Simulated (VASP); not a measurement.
Set up this calculation in VASP 6.6.1, as the native input.

```yaml
Task: single point
Functional: PBEsol
Potentials_or_basis: VASP PAW PBE potentials, release 64 (Sn_d, Ir)
Cutoff: 520 eV
k_mesh: 5 × 5 × 5
Occupations: methfessel-paxton, width 0.05 eV
Spin: no spin polarisation
Dipole_correction: no
Further_INCAR_settings: ALGO = Normal; EDIFF = 1e-06; NBANDS = 26
```

The structure of Sn2Ir lies in POSCAR:

```
Sn2Ir
1.0
    0.0000000000      3.1781843733      3.1781843733
    3.1781843733      0.0000000000      3.1781843733
    3.1781843733      3.1781843733      0.0000000000
Sn Ir
2 1
Direct
    0.2500000000      0.2500000000      0.2500000000
    0.7500000000      0.7500000000      0.7500000000
    0.0000000000      0.0000000000      0.0000000000
```

The input as run:

INCAR

```
PREC     = Accurate       # precision mode
ENCUT    = 520            # plane-wave cutoff, eV
EDIFF    = 1E-6           # SCF threshold, eV
ISMEAR   = 1              # smearing method
SIGMA    = 0.05           # smearing width, eV
LREAL    = False          # projectors in reciprocal space
LASPH    = True           # aspherical terms in the spheres
NELM     = 60             # most SCF steps
ALGO     = Normal         # electronic algorithm
ISIF     = 2              # what is computed and relaxed
LWAVE    = False          # write WAVECAR
LCHARG   = True           # write CHGCAR
GGA      = PS             # functional
LELF     = True           # ELF
LVHAR    = True         
NBANDS   = 26             # bands
```

KPOINTS

```
Automatic mesh
0
Gamma
  5 5 5
```

Potentials or basis: VASP PAW PBE potentials, release 64 (Sn_d, Ir).

Launch:

```sh
$ cat potpaw_PBE.64/Sn_d/POTCAR potpaw_PBE.64/Ir/POTCAR > POTCAR
$ mpirun -np 1 vasp_std > vasp.out
```

It gave:

The pressure is -0.1 GPa and the band gap on the k mesh is none (metal or under the smearing width).

Caveat: the PAW data sets were made with another functional, which shifts forces and pressure a little.

Run time: 20 s on 1 thread of Intel(R) Xeon(R) Platinum 8559C (Emerald Rapids), with other jobs on the host, peak memory 0.2 GiB.
